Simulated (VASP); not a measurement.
# Lu2CdS4 (Fd-3m) in VASP: single point with r2SCAN

Aim: the single point of Lu2CdS4 with r2SCAN.

All numbers are computed with VASP 6.6.1; they aren't measurements. Logs are shortened: lines on timing, memory, paths and dates and some standing lists are left out, and cuts for length are marked.

### Step 1. The cell of the first run

It takes space group Fd-3m (No. 227, cubic). The conventional cell has a = 10.987 Å, b = 10.987 Å, c = 10.987 Å, α = 90.00°, β = 90.00°, γ = 90.00°. Within 3.5 Å of Lu (site symmetry -3m) lie 6 S at 2.66 Å. Within 3.3 Å of Cd (site symmetry -43m) lie 4 S at 2.53 Å. S (site symmetry 3m) has 1 Cd at 2.53 Å and 3 Lu at 2.66 Å within 3.3 Å.

### Step 2. Single point, r2SCAN

Contents of POSCAR:

```
Lu2CdS4
1.0
    0.0000000000      5.4933640300      5.4933640300
    5.4933640300      0.0000000000      5.4933640300
    5.4933640300      5.4933640300      0.0000000000
Lu Cd S
4 2 8
Direct
    0.6250000000      0.6250000000      0.6250000000
    0.1250000000      0.6250000000      0.6250000000
    0.6250000000      0.6250000000      0.1250000000
    0.6250000000      0.1250000000      0.6250000000
    0.0000000000      0.0000000000      0.0000000000
    0.2500000000      0.2500000000      0.2500000000
    0.3828887504      0.3828887504      0.3828887504
    0.3986662511      0.8671112496      0.8671112496
    0.3828887504      0.3828887504      0.8513337489
    0.8671112496      0.3986662511      0.8671112496
    0.8513337489      0.3828887504      0.3828887504
    0.8671112496      0.8671112496      0.8671112496
    0.3828887504      0.8513337489      0.3828887504
    0.8671112496      0.8671112496      0.3986662511
```

Contents of INCAR.step1:

```
PREC = Accurate ; ENCUT = 520
ISMEAR = -1 ; SIGMA = 0.02
LREAL = False ; LASPH = True
NELM = 60 ; NBANDS = 99
GGA = PE ; ALGO = Normal
EDIFF = 1E-4 ; LWAVE = True
LCHARG = False ; KPAR = 4
```

Contents of INCAR.step2:

```
PREC = Accurate ; ENCUT = 520
EDIFF = 1E-6 ; ISMEAR = -1
SIGMA = 0.02 ; LREAL = False
LASPH = True ; NELM = 60
ALGO = Normal ; ISIF = 2
LWAVE = False ; LCHARG = False
METAGGA = R2SCAN ; LMIXTAU = True
NBANDS = 99 ; ISTART = 1
KPAR = 4
```

Contents of KPOINTS:

```
regular mesh
0
Gamma
  6 6 6
```

Potentials or basis: VASP PAW PBE potentials, release 64 (Lu, Cd, S).

The run is started by

```sh
cat potpaw_PBE.64/Lu/POTCAR potpaw_PBE.64/Cd/POTCAR potpaw_PBE.64/S/POTCAR > POTCAR
cp INCAR.step1 INCAR
mpirun -np 4 vasp_std > vasp.out
cp INCAR.step2 INCAR
mpirun -np 4 vasp_std > vasp.out
```

OUTCAR:

```text
PREC = Accurate
   ENCUT = 520
   EDIFF = 1E-6
   ISMEAR = -1
   LREAL = False
   LASPH = True
   NELM = 60
   ISIF = 2
   METAGGA = R2SCAN
   ISTART = 1

 ion  position               nearest neighbor table
   1  0.625  0.625  0.625-   8 2.66   9 2.66  10 2.66  11 2.66  13 2.66  14 2.66
   2  0.125  0.625  0.625-   7 2.66  12 2.66  10 2.66   9 2.66  13 2.66  14 2.66
   3  0.625  0.625  0.125-   7 2.66  12 2.66  10 2.66  11 2.66   8 2.66  13 2.66
   4  0.625  0.125  0.625-   7 2.66  12 2.66   9 2.66  11 2.66   8 2.66  14 2.66
   5  0.000  0.000  0.000-   8 2.53  10 2.53  14 2.53  12 2.53
   6  0.250  0.250  0.250-   9 2.53  11 2.53  13 2.53   7 2.53
   7  0.383  0.383  0.383-   6 2.53   3 2.66   4 2.66   2 2.66
   8  0.399  0.867  0.867-   5 2.53   1 2.66   4 2.66   3 2.66
   9  0.383  0.383  0.851-   6 2.53   1 2.66   4 2.66   2 2.66
  10  0.867  0.399  0.867-   5 2.53   1 2.66   3 2.66   2 2.66
  11  0.851  0.383  0.383-   6 2.53   1 2.66   4 2.66   3 2.66
  12  0.867  0.867  0.867-   5 2.53   3 2.66   4 2.66   2 2.66
  13  0.383  0.851  0.383-   6 2.53   1 2.66   3 2.66   2 2.66
  14  0.867  0.867  0.399-   5 2.53   1 2.66   4 2.66   2 2.66

  LATTYP: Found a face centered cubic cell.
 ALAT       =    10.9867280600

  Lattice vectors:

 A1 = (   0.0000000000,   5.4933640300,   5.4933640300)
 A2 = (   5.4933640300,   0.0000000000,   5.4933640300)
 A3 = (   5.4933640300,   5.4933640300,   0.0000000000)

Analysis of symmetry for initial positions (statically):
=====================================================================
 Subroutine PRICEL returns:
 Original cell was already a primitive cell.

 Routine SETGRP: Setting up the symmetry group for a
 face centered cubic supercell.

 Subroutine GETGRP returns: Found 48 space group operations
 (whereof 24 operations were pure point group operations)
 out of a pool of 48 trial point group operations.

The static configuration has the point symmetry T_d .
 The point group associated with its full space group is O_h .

Analysis of symmetry for dynamics (positions and initial velocities):
=====================================================================
 Subroutine PRICEL returns:
 Original cell was already a primitive cell.

 Routine SETGRP: Setting up the symmetry group for a
 face centered cubic supercell.

 Subroutine GETGRP returns: Found 48 space group operations
 (whereof 24 operations were pure point group operations)
 out of a pool of 48 trial point group operations.

The dynamic configuration has the point symmetry T_d .
 The point group associated with its full space group is O_h .

 Subroutine INISYM returns: Found 48 space group operations
 (whereof 24 operations are pure point group operations),
 and found     1 'primitive' translations

----------------------------------------------------------------------------------------

                                     Primitive cell

  volume of cell :     331.5470

  direct lattice vectors                    reciprocal lattice vectors
     0.000000000  5.493364030  5.493364030    -0.091018909  0.091018909  0.091018909
     5.493364030  0.000000000  5.493364030     0.091018909 -0.091018909  0.091018909
     5.493364030  5.493364030  0.000000000     0.091018909  0.091018909 -0.091018909

  length of vectors
     7.768789914  7.768789914  7.768789914     0.157649375  0.157649375  0.157649375

  position of ions in fractional coordinates (direct lattice)
     0.625000000  0.625000000  0.625000000
     0.125000000  0.625000000  0.625000000
     0.625000000  0.625000000  0.125000000
     0.625000000  0.125000000  0.625000000
     0.000000000  0.000000000  0.000000000
     0.250000000  0.250000000  0.250000000
     0.382888750  0.382888750  0.382888750
     0.398666251  0.867111250  0.867111250
     0.382888750  0.382888750  0.851333749
     0.867111250  0.398666251  0.867111250
     0.851333749  0.382888750  0.382888750
     0.867111250  0.867111250  0.867111250
     0.382888750  0.851333749  0.382888750
     0.867111250  0.867111250  0.398666251

  ion indices of the primitive-cell ions
   primitive index   ion index
                 1           1
                 2           2
                 3           3
                 4           4
                 5           5
                 6           6
                 7           7
                 8           8
                 9           9
                10          10
                11          11
                12          12
                13          13
                14          14

----------------------------------------------------------------------------------------

 KPOINTS: regular mesh

Automatic generation of k-mesh.
 Grid dimensions read from file:
 generate k-points for:    6    6    6

 Generating k-lattice:

  Cartesian coordinates                     Fractional coordinates (reciprocal lattice)
    -0.015169818  0.015169818  0.015169818     0.166666667  0.000000000  0.000000000
     0.015169818 -0.015169818  0.015169818     0.000000000  0.166666667  0.000000000
     0.015169818  0.015169818 -0.015169818     0.000000000  0.000000000  0.166666667

  Length of vectors
     0.026274896  0.026274896  0.026274896

  Shift w.r.t. Gamma in fractional coordinates (k-lattice)
     0.000000000  0.000000000  0.000000000

 Subroutine IBZKPT returns following result:
 ===========================================

 Found     16 irreducible k-points:

 Following reciprocal coordinates:
            Coordinates               Weight
  0.000000  0.000000  0.000000      1.000000
  0.166667  0.000000  0.000000      8.000000
  0.333333  0.000000  0.000000      8.000000
  0.500000  0.000000  0.000000      4.000000
  0.166667  0.166667  0.000000      6.000000
  0.333333  0.166667  0.000000     24.000000
[... 8 lines left out ...]
 -0.333333  0.333333  0.166667     24.000000
 -0.333333  0.500000  0.166667     12.000000
   k-points           NKPTS =     16   k-points in BZ     NKDIM =     16   number of bands    NBANDS=     99
   number of dos      NEDOS =    301   number of ions     NIONS =     14
   total plane-waves  NPLWV = 216000
   dimension x,y,z NGX =    60 NGY =   60 NGZ =   60
   dimension x,y,z NGXF=   120 NGYF=  120 NGZF=  120
   ions per type =               4   2   8
   NGX,Y,Z   is equivalent  to a cutoff of  12.84, 12.84, 12.84 a.u.
   NGXF,Y,Z  is equivalent  to a cutoff of  25.68, 25.68, 25.68 a.u.
 SYSTEM =  unknown system
   PREC   = accura    normal or accurate (medium, high low for compatibility)
   ISTART =      1    job   : 0-new  1-cont  2-samecut
   ICHARG =      0    charge: 1-file 2-atom 10-const
   ISPIN  =      1    spin polarized calculation?
   LNONCOLLINEAR =      F non collinear calculations
   LSORBIT =      F    spin-orbit coupling
   LASPH  =      T    aspherical Exc in radial PAW
   ENCUT  =  520.0 eV  38.22 Ry    6.18 a.u.  14.44 14.44 14.44*2*pi/ulx,y,z
   NELM   =     60;   NELMIN=  2; NELMDL=  0     # of ELM steps
   EDIFF  = 0.1E-05   stopping-criterion for ELM
   LREAL  =      F    real-space projection
   EDIFFG = 0.1E-04   stopping-criterion for IOM
   NSW    =      0    number of steps for IOM
   IBRION =     -1    ionic relax: 0-MD 1-quasi-New 2-CG
   NFREE  =      0    steps in history (QN), initial steepest desc. (CG)
   ISIF   =      2    stress and relaxation
   ISYM   =      2    0-nonsym 1-usesym 2-fastsym
   POTIM  = 0.5000    time-step for ionic-motion
   TEBEG  =    0.0;   TEEND  =   0.0 temperature during run
   PSTRESS=    0.0 pullay stress
   NELECT =     172.0000    total number of electrons
   NUPDOWN=      -1.0000    fix difference up-down
   EMIN   =  10.00;   EMAX   =-10.00  energy-range for DOS
   EFERMI =   0.00;   METHOD = LEGACY
   ISMEAR =    -1;   SIGMA  =   0.02  broadening in eV -4-tet -1-fermi 0-gaus
   EFERMI_NEDOS =   21; number of points for ismear=-14 and -15
   IALGO  =     38    algorithm
   IMIX   =      4    mixing-type and parameters
     AMIX     =   0.40;   BMIX     =  1.00
     AMIX_MAG =   1.60;   BMIX_MAG =  1.00
  volume/ion in A,a.u.               =      23.68       159.81
  Fermi-wavevector in a.u.,A,eV,Ry     =   1.315435  2.485811 23.543089  1.730368
  Thomas-Fermi vector in A             =   2.445617
   LORBIT       =      0    0 simple, 1 ext, 2 COOP (PROOUT), +10 PAW based schemes
   METAGGA = R2SCAN    functional components
   LHFCALC =     F    Hartree Fock is set to
   AEXX    =    0.0000 exact exchange contribution
   IVDW    =     0    specifies the selected vdW correction
   LEPSILON=     F    determine dielectric tensor
   LRPA    =     F    only Hartree local field effects (RPA)
 non-spin polarized calculation
  energy-cutoff  :      520.00
  volume of cell :      331.55
 maximum number of plane-waves:      8972
 NGX is ok and might be reduce to    60
   NGX = 29   NGY = 29   NGZ = 29

 number of electron     172.0000017 magnetization

 Free energy of the ion-electron system (eV)
  ---------------------------------------------------
  ext. energy  EPLUGINS =         0.00000000
  ---------------------------------------------------
  free energy    TOTEN  =      -283.21369230 eV

  energy without entropy =     -283.21369230  energy(sigma->0) =     -283.21369230

 E-fermi :   2.2986     XC(G=0): -10.3161

 val. band max:        1.7647032875   @ k =   0.0000   0.0000   0.0000
 cond. band min:       3.2988233896   @ k =   0.0000   0.0000   0.0000
 fundamental gap:      1.5341201021
 Fermi energy:         2.2985579513

 k-point     1 :       0.0000    0.0000    0.0000
  band No.  band energies     occupation
      1     -54.7972      2.00000
      2     -54.7929      2.00000
      3     -54.7929      2.00000
      4     -54.7929      2.00000
      5     -25.0027      2.00000
      6     -24.9004      2.00000
[... 90 lines left out ...]
     97       6.9408      0.00000
     98       7.8625      0.00000

 k-point     2 :       0.1667    0.0000    0.0000
  band No.  band energies     occupation
      1     -54.7970      2.00000
      2     -54.7931      2.00000
      3     -54.7929      2.00000
      4     -54.7929      2.00000
      5     -24.9951      2.00000
      6     -24.8987      2.00000
[... 1403 lines left out ...]
     97       7.2744      0.00000
     98       7.3569      0.00000

 k-point    16 :      -0.3333    0.5000    0.1667
  band No.  band energies     occupation
      1     -54.7950      2.00000
      2     -54.7950      2.00000
      3     -54.7929      2.00000
      4     -54.7929      2.00000
      5     -24.9296      2.00000
      6     -24.9295      2.00000
[... 90 lines left out ...]
     97       7.1952      0.00000
     98       7.1970      0.00000
 [bands above 98 left out]

------------------------ aborting loop because EDIFF is reached ----------------------------------------

  FORCE on cell =-STRESS in cart. coord.  units (eV):
  Direction    XX          YY          ZZ          XY          YZ          ZX
  --------------------------------------------------------------------------------------
  -------------------------------------------------------------------------------------
  Total        3.9006998      3.9006998      3.9006998      0.0000000      0.0000000      0.0000000
  in kB       18.8498535     18.8498535     18.8498535      0.0000000      0.0000000      0.0000000
  external PRESSURE =      18.8498535 kB  Pullay stress =       0.0000000 kB

 VOLUME and BASIS-vectors are now :
 -----------------------------------------------------------------------------
  energy-cutoff  :      520.00
  volume of cell :      331.55
      direct lattice vectors                 reciprocal lattice vectors
     0.000000000  5.493364030  5.493364030    -0.091018909  0.091018909  0.091018909
     5.493364030  0.000000000  5.493364030     0.091018909 -0.091018909  0.091018909
     5.493364030  5.493364030  0.000000000     0.091018909  0.091018909 -0.091018909

 POSITION                                       TOTAL-FORCE (eV/Angst)
 -----------------------------------------------------------------------------------
      6.86671      6.86671      6.86671        -0.000000     -0.000000     -0.000000
      6.86671      4.12002      4.12002        -0.000000     -0.000000     -0.000000
      4.12002      4.12002      6.86671        -0.000000     -0.000000     -0.000000
      4.12002      6.86671      4.12002        -0.000000     -0.000000     -0.000000
      0.00000      0.00000      0.00000        -0.000000     -0.000000     -0.000000
      2.74668      2.74668      2.74668        -0.000000     -0.000000     -0.000000
      4.20669      4.20669      4.20669        -0.007270     -0.007270     -0.007270
      9.52672      6.95338      6.95338         0.007270     -0.007270     -0.007270
      6.78003      6.78003      4.20669         0.007270      0.007270     -0.007270
      6.95338      9.52672      6.95338        -0.007270      0.007270     -0.007270
      4.20669      6.78003      6.78003        -0.007270      0.007270      0.007270
      9.52672      9.52672      9.52672         0.007270      0.007270      0.007270
      6.78003      4.20669      6.78003         0.007270     -0.007270      0.007270
      6.95338      6.95338      9.52672        -0.007270     -0.007270      0.007270
 -----------------------------------------------------------------------------------
    total drift:                                0.000000      0.000000      0.000000

  FREE ENERGIE OF THE ION-ELECTRON SYSTEM (eV)
  ---------------------------------------------------
  free  energy   TOTEN  =      -283.2136922982 eV

  energy  without entropy=     -283.2136922982  energy(sigma->0) =     -283.21369230
```

Run time: 14 min. Hardware: 4 MPI ranks of Intel Xeon Platinum 8175M at 2.50GHz (Skylake/Cascade Lake), shared host; peak memory 0.84 GiB.

Results:

```
Free energy            : -283.2137 eV
Pressure               : 1.9 GPa
Largest force          : 0.013 eV/Å
Band gap on the k mesh : 1.53 eV
```

Forces on the atoms (eV/Å):
```
Lu   0.000  0.000  0.000
Lu   0.000  0.000  0.000
Lu   0.000  0.000  0.000
Lu   0.000  0.000  0.000
Cd   0.000  0.000  0.000
Cd   0.000  0.000  0.000
S   -0.007 -0.007 -0.007
S    0.007 -0.007 -0.007
S    0.007  0.007 -0.007
S   -0.007  0.007 -0.007
S   -0.007  0.007  0.007
S    0.007  0.007  0.007
S    0.007 -0.007  0.007
S   -0.007 -0.007  0.007
```

Caveat: the PAW data sets were made with another functional, which shifts forces and pressure a little; spin-orbit coupling is left out, which moves the levels of the heavy elements. r2SCAN opens gaps a little over a GGA but as a rule still falls short of measured ones.
